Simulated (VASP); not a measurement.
# Hf3Sb2 (R-3m) in VASP: single point with PBEsol

Aim: the single point of Hf3Sb2 with PBEsol.

All numbers are computed with VASP 6.6.1; they aren't measurements. Logs are shortened: lines on timing, memory, paths and dates and some standing lists are left out, and cuts for length are marked.

## Step 1: The cell of the first run

The structure is trigonal, space group R-3m (No. 166). Conventional cell: a = 3.687 Å, b = 3.687 Å, c = 29.680 Å, α = 90.00°, β = 90.00°, γ = 120.00°. Within 3.8 Å of Hf (site symmetry 3m) lie 3 Sb at 2.89 Å and 9 Hf at 3.06 to 3.69 Å. Hf (site symmetry -3m) has 6 Sb at 2.85 Å and 6 Hf at 3.69 Å within 3.8 Å. Within 3.8 Å of Sb (site symmetry 3m) lie 6 Hf at 2.85 to 2.89 Å and 6 Sb at 3.69 Å.

## Step 2: Single point, PBEsol

File INCAR:

```
SYSTEM = Hf3Sb2
  PREC = Accurate
  ENCUT = 520
  EDIFF = 1E-6
  ISMEAR = 0
  SIGMA = 0.1
  LREAL = .False.
  LASPH = .True.
  NELM = 60
  ALGO = Normal
  ISIF = 2
  LWAVE = .False.
  LCHARG = .False.
  GGA = PS
  NBANDS = 28
```

File KPOINTS:

```
Automatic mesh
0
Gamma
  12 12 12
  0 0 0
```

File POSCAR:

```
Hf3Sb2
1.0
    1.8436107621      1.0644091698      9.8933356607
   -1.8436107621      1.0644091698      9.8933356607
    0.0000000000     -2.1288183396      9.8933356607
Hf Sb
3 2
Direct
    0.7962228875      0.7962228875      0.7962228875
    0.2037771125      0.2037771125      0.2037771125
    0.0000000000      0.0000000000      0.0000000000
    0.6028016419      0.6028016419      0.6028016419
    0.3971983581      0.3971983581      0.3971983581
```

Potentials or basis: VASP PAW PBE potentials, release 64 (Hf_pv, Sb).

On the command line:

```
$ cat potpaw_PBE.64/Hf_pv/POTCAR potpaw_PBE.64/Sb/POTCAR > POTCAR
$ mpirun -np 1 vasp_std > vasp.out
```

OUTCAR:

```text
SYSTEM = Hf3Sb2
   PREC = Accurate
   ENCUT = 520
   EDIFF = 1E-6
   ISMEAR = 0
   LREAL = .False.
   LASPH = .True.
   NELM = 60
   ISIF = 2
   GGA = PS

 ion  position               nearest neighbor table
   1  0.796  0.796  0.796-   5 2.89   5 2.89   5 2.89   2 3.06   2 3.06   2 3.06
   2  0.204  0.204  0.204-   4 2.89   4 2.89   4 2.89   1 3.06   1 3.06   1 3.06
   3  0.000  0.000  0.000-   4 2.85   4 2.85   5 2.85   5 2.85   4 2.85   5 2.85
   4  0.603  0.603  0.603-   3 2.85   3 2.85   3 2.85   2 2.89   2 2.89   2 2.89
   5  0.397  0.397  0.397-   3 2.85   3 2.85   3 2.85   1 2.89   1 2.89   1 2.89

  LATTYP: Found a trigonal (rhomboedric) cell.
 ALAT       =    10.1197805321
 COS(alpha) =     0.9336216769

  Lattice vectors:

 A1 = (   1.8436107621,   1.0644091698,   9.8933356607)
 A2 = (  -1.8436107621,   1.0644091698,   9.8933356607)
 A3 = (   0.0000000000,  -2.1288183396,   9.8933356607)

Analysis of symmetry for initial positions (statically):
=====================================================================
 Subroutine PRICEL returns:
 Original cell was already a primitive cell.

 Routine SETGRP: Setting up the symmetry group for a
 trigonal (rhombohedral) supercell.

 Subroutine GETGRP returns: Found 12 space group operations
 (whereof 12 operations were pure point group operations)
 out of a pool of 12 trial point group operations.

The static configuration has the point symmetry D_3d.

Analysis of symmetry for dynamics (positions and initial velocities):
=====================================================================
 Subroutine PRICEL returns:
 Original cell was already a primitive cell.

 Routine SETGRP: Setting up the symmetry group for a
 trigonal (rhombohedral) supercell.

 Subroutine GETGRP returns: Found 12 space group operations
 (whereof 12 operations were pure point group operations)
 out of a pool of 12 trial point group operations.

The dynamic configuration has the point symmetry D_3d.

 Subroutine INISYM returns: Found 12 space group operations
 (whereof 12 operations are pure point group operations),
 and found     1 'primitive' translations

----------------------------------------------------------------------------------------

                                     Primitive cell

  volume of cell :     116.4855

  direct lattice vectors                    reciprocal lattice vectors
     1.843610762  1.064409170  9.893335661     0.271206922  0.156581389  0.033692714
    -1.843610762  1.064409170  9.893335661    -0.271206922  0.156581389  0.033692714
     0.000000000 -2.128818340  9.893335661     0.000000000 -0.313162779  0.033692714

  length of vectors
    10.119780532 10.119780532 10.119780532     0.314970038  0.314970038  0.314970038

  position of ions in fractional coordinates (direct lattice)
     0.796222888  0.796222888  0.796222888
     0.203777112  0.203777112  0.203777112
     0.000000000  0.000000000  0.000000000
     0.602801642  0.602801642  0.602801642
     0.397198358  0.397198358  0.397198358

  ion indices of the primitive-cell ions
   primitive index   ion index
                 1           1
                 2           2
                 3           3
                 4           4
                 5           5

----------------------------------------------------------------------------------------

 KPOINTS: Automatic mesh

Automatic generation of k-mesh.
 Grid dimensions read from file:
 generate k-points for:   12   12   12

 Generating k-lattice:

  Cartesian coordinates                     Fractional coordinates (reciprocal lattice)
     0.022600577  0.013048449  0.002807726     0.083333333  0.000000000  0.000000000
    -0.022600577  0.013048449  0.002807726     0.000000000  0.083333333  0.000000000
     0.000000000 -0.026096898  0.002807726     0.000000000  0.000000000  0.083333333

  Length of vectors
     0.026247503  0.026247503  0.026247503

  Shift w.r.t. Gamma in fractional coordinates (k-lattice)
     0.000000000  0.000000000  0.000000000

 Subroutine IBZKPT returns following result:
 ===========================================

 Found    189 irreducible k-points:

 Following reciprocal coordinates:
            Coordinates               Weight
  0.000000  0.000000  0.000000      1.000000
  0.083333 -0.000000  0.000000      6.000000
  0.166667 -0.000000 -0.000000      6.000000
  0.250000  0.000000  0.000000      6.000000
  0.333333  0.000000  0.000000      6.000000
  0.416667  0.000000  0.000000      6.000000
[... 16 lines left out ...]
  0.500000  0.166667  0.000000     12.000000
 -0.416667  0.166667  0.000000     12.000000
 [... further k-points ...]
   k-points           NKPTS =    189   k-points in BZ     NKDIM =    189   number of bands    NBANDS=     28
   number of dos      NEDOS =    301   number of ions     NIONS =      5
   total plane-waves  NPLWV = 512000
   dimension x,y,z NGX =    80 NGY =   80 NGZ =   80
   dimension x,y,z NGXF=   160 NGYF=  160 NGZF=  160
   ions per type =               3   2
   NGX,Y,Z   is equivalent  to a cutoff of  13.14, 13.14, 13.14 a.u.
   NGXF,Y,Z  is equivalent  to a cutoff of  26.28, 26.28, 26.28 a.u.
 SYSTEM =  Hf3Sb2
   PREC   = accura    normal or accurate (medium, high low for compatibility)
   ISTART =      0    job   : 0-new  1-cont  2-samecut
   ICHARG =      2    charge: 1-file 2-atom 10-const
   ISPIN  =      1    spin polarized calculation?
   LNONCOLLINEAR =      F non collinear calculations
   LSORBIT =      F    spin-orbit coupling
   LASPH  =      T    aspherical Exc in radial PAW
   ENCUT  =  520.0 eV  38.22 Ry    6.18 a.u.  18.82 18.82 18.82*2*pi/ulx,y,z
   NELM   =     60;   NELMIN=  2; NELMDL= -5     # of ELM steps
   EDIFF  = 0.1E-05   stopping-criterion for ELM
   LREAL  =      F    real-space projection
   EDIFFG = 0.1E-04   stopping-criterion for IOM
   NSW    =      0    number of steps for IOM
   IBRION =     -1    ionic relax: 0-MD 1-quasi-New 2-CG
   NFREE  =      0    steps in history (QN), initial steepest desc. (CG)
   ISIF   =      2    stress and relaxation
   ISYM   =      2    0-nonsym 1-usesym 2-fastsym
   POTIM  = 0.5000    time-step for ionic-motion
   TEBEG  =    0.0;   TEEND  =   0.0 temperature during run
   PSTRESS=    0.0 pullay stress
   NELECT =      40.0000    total number of electrons
   NUPDOWN=      -1.0000    fix difference up-down
   EMIN   =  10.00;   EMAX   =-10.00  energy-range for DOS
   EFERMI =   0.00;   METHOD = LEGACY
   ISMEAR =     0;   SIGMA  =   0.10  broadening in eV -4-tet -1-fermi 0-gaus
   EFERMI_NEDOS =   21; number of points for ismear=-14 and -15
   IALGO  =     38    algorithm
   IMIX   =      4    mixing-type and parameters
     AMIX     =   0.40;   BMIX     =  1.00
     AMIX_MAG =   1.60;   BMIX_MAG =  1.00
  volume/ion in A,a.u.               =      23.30       157.22
  Fermi-wavevector in a.u.,A,eV,Ry     =   1.146404  2.166389 17.881338  1.314241
  Thomas-Fermi vector in A             =   2.283088
   LORBIT       =      0    0 simple, 1 ext, 2 COOP (PROOUT), +10 PAW based schemes
   GGA     = PS    functional components
   LHFCALC =     F    Hartree Fock is set to
   AEXX    =    0.0000 exact exchange contribution
   IVDW    =     0    specifies the selected vdW correction
   LEPSILON=     F    determine dielectric tensor
   LRPA    =     F    only Hartree local field effects (RPA)
 non-spin polarized calculation
 Gauss-broadening in eV      SIGMA  =   0.10
  energy-cutoff  :      520.00
  volume of cell :      116.49
 maximum number of plane-waves:      3165
 NGX is ok and might be reduce to    80
   NGX = 37   NGY = 37   NGZ = 37

 number of electron      40.0000000 magnetization

 Free energy of the ion-electron system (eV)
  ---------------------------------------------------
  ext. energy  EPLUGINS =         0.00000000
  ---------------------------------------------------
  free energy    TOTEN  =       -41.81358080 eV

  energy without entropy =      -41.80339185  energy(sigma->0) =      -41.80848632

 E-fermi :   6.6948     XC(G=0): -11.0362

 val. band max:        6.6933434526   @ k =  -0.2500  -0.2500   0.0833
 cond. band min:       6.6986871403   @ k =   0.0833   0.0833   0.0833
 fundamental gap:      0.0053436877
 Fermi energy:         6.6948027913

 k-point     1 :       0.0000    0.0000    0.0000
  band No.  band energies     occupation
      1     -24.7335      2.00000
      2     -24.6041      2.00000
      3     -24.6041      2.00000
      4     -24.2731      2.00000
      5     -24.0529      2.00000
      6     -24.0529      2.00000
[... 20 lines left out ...]
     27       8.7510      0.00000
     28       9.4416      0.00000

 k-point     2 :       0.0833   -0.0000    0.0000
  band No.  band energies     occupation
      1     -24.7314      2.00000
      2     -24.6142      2.00000
      3     -24.6064      2.00000
      4     -24.2699      2.00000
      5     -24.0710      2.00000
      6     -24.0573      2.00000
[... 20 lines left out ...]
     27       8.9747      0.00000
     28       9.4907      0.00000

 k-point     3 :       0.1667   -0.0000   -0.0000
  band No.  band energies     occupation
      1     -24.7255      2.00000
      2     -24.6417      2.00000
      3     -24.6128      2.00000
      4     -24.2624      2.00000
      5     -24.1137      2.00000
      6     -24.0690      2.00000
[... 20 lines left out ...]
     27       9.0395      0.00000
     28       9.8040      0.00000

 k-point     4 :       0.2500    0.0000    0.0000
  band No.  band energies     occupation
      1     -24.7175      2.00000
      2     -24.6788      2.00000
      3     -24.6215      2.00000
      4     -24.2555      2.00000
      5     -24.1636      2.00000
      6     -24.0843      2.00000
[... 20 lines left out ...]
     27       8.9808      0.00000
     28       9.9759      0.00000

 k-point     5 :       0.3333    0.0000    0.0000
  band No.  band energies     occupation
      1     -24.7169      2.00000
      2     -24.7081      2.00000
      3     -24.6302      2.00000
      4     -24.2538      2.00000
      5     -24.2084      2.00000
      6     -24.0990      2.00000
[... 20 lines left out ...]
     27       9.3125      0.00000
     28      10.1383      0.00000

 k-point     6 :       0.4167    0.0000    0.0000
  band No.  band energies     occupation
      1     -24.7428      2.00000
      2     -24.7031      2.00000
      3     -24.6366      2.00000
      4     -24.2564      2.00000
      5     -24.2394      2.00000
      6     -24.1095      2.00000
[... 463 lines left out ...]
      5     -24.1738      2.00000
      6     -24.1106      2.00000
[... 20 lines left out ...]
     27       9.3321      0.00000
     28       9.6602      0.00000

 k-point    22 :       0.4167    0.1667    0.0000
  band No.  band energies     occupation
      1     -24.7156      2.00000
      2     -24.7062      2.00000
      3     -24.6472      2.00000
      4     -24.2505      2.00000
      5     -24.2041      2.00000
      6     -24.1326      2.00000
[... 20 lines left out ...]
     27       9.7172      0.00000
     28       9.9737      0.00000

 k-point    23 :       0.5000    0.1667    0.0000
  band No.  band energies     occupation
      1     -24.7334      2.00000
      2     -24.7011      2.00000
      3     -24.6582      2.00000
      4     -24.2494      2.00000
      5     -24.2286      2.00000
      6     -24.1451      2.00000
[... 20 lines left out ...]
     27       9.9519      0.00000
     28      10.0183      0.00000

 k-point    24 :      -0.4167    0.1667    0.0000
  band No.  band energies     occupation
      1     -24.7399      2.00000
      2     -24.6992      2.00000
      3     -24.6624      2.00000
      4     -24.2459      2.00000
      5     -24.2413      2.00000
      6     -24.1490      2.00000
[... 20 lines left out ...]
     27       9.7933      0.00000
     28      10.3980      0.00000

 [... further k-points ...]
[... 5 lines left out ...]
  --------------------------------------------------------------------------------------
  -------------------------------------------------------------------------------------
  Total       -0.0944616     -0.0944616     -0.0461972      0.0000000     -0.0000000      0.0000000
  in kB       -1.2992536     -1.2992536     -0.6354108      0.0000000     -0.0000000      0.0000000
  external PRESSURE =      -1.0779727 kB  Pullay stress =       0.0000000 kB

 VOLUME and BASIS-vectors are now :
 -----------------------------------------------------------------------------
  energy-cutoff  :      520.00
  volume of cell :      116.49
      direct lattice vectors                 reciprocal lattice vectors
     1.843610762  1.064409170  9.893335661     0.271206922  0.156581389  0.033692714
    -1.843610762  1.064409170  9.893335661    -0.271206922  0.156581389  0.033692714
     0.000000000 -2.128818340  9.893335661     0.000000000 -0.313162779  0.033692714

 POSITION                                       TOTAL-FORCE (eV/Angst)
 -----------------------------------------------------------------------------------
      0.00000      0.00000     23.63190         0.000000     -0.000000      0.041542
      0.00000      0.00000      6.04811         0.000000      0.000000     -0.041542
      0.00000      0.00000      0.00000         0.000000      0.000000     -0.000000
      0.00000      0.00000     17.89116         0.000000      0.000000     -0.004724
      0.00000      0.00000     11.78885         0.000000      0.000000      0.004724
 -----------------------------------------------------------------------------------
    total drift:                               -0.000000     -0.000000      0.000000

  FREE ENERGIE OF THE ION-ELECTRON SYSTEM (eV)
  ---------------------------------------------------
  free  energy   TOTEN  =       -41.8135808016 eV

  energy  without entropy=      -41.8033918469  energy(sigma->0) =      -41.80848632
```

It took 61 min on 1 thread of Intel Xeon Platinum 8375C at 2.90GHz (Ice Lake), shared host; peak memory 1.3 GiB.

Results:

```
Free energy            : -41.8136 eV
Pressure               : -0.1 GPa
Largest force          : 0.042 eV/Å
Band gap on the k mesh : zero (bands 20 and 21 overlap by 0.84 eV)
```

Forces in eV/Å, atoms in the order of the input:
```
Hf   0.000  0.000  0.042
Hf   0.000  0.000 -0.042
Hf   0.000  0.000  0.000
Sb   0.000  0.000 -0.005
Sb   0.000  0.000  0.005
```

Caveat: the PAW data sets were made with another functional, which shifts forces and pressure a little; spin-orbit coupling is left out, which moves the levels of the heavy elements.
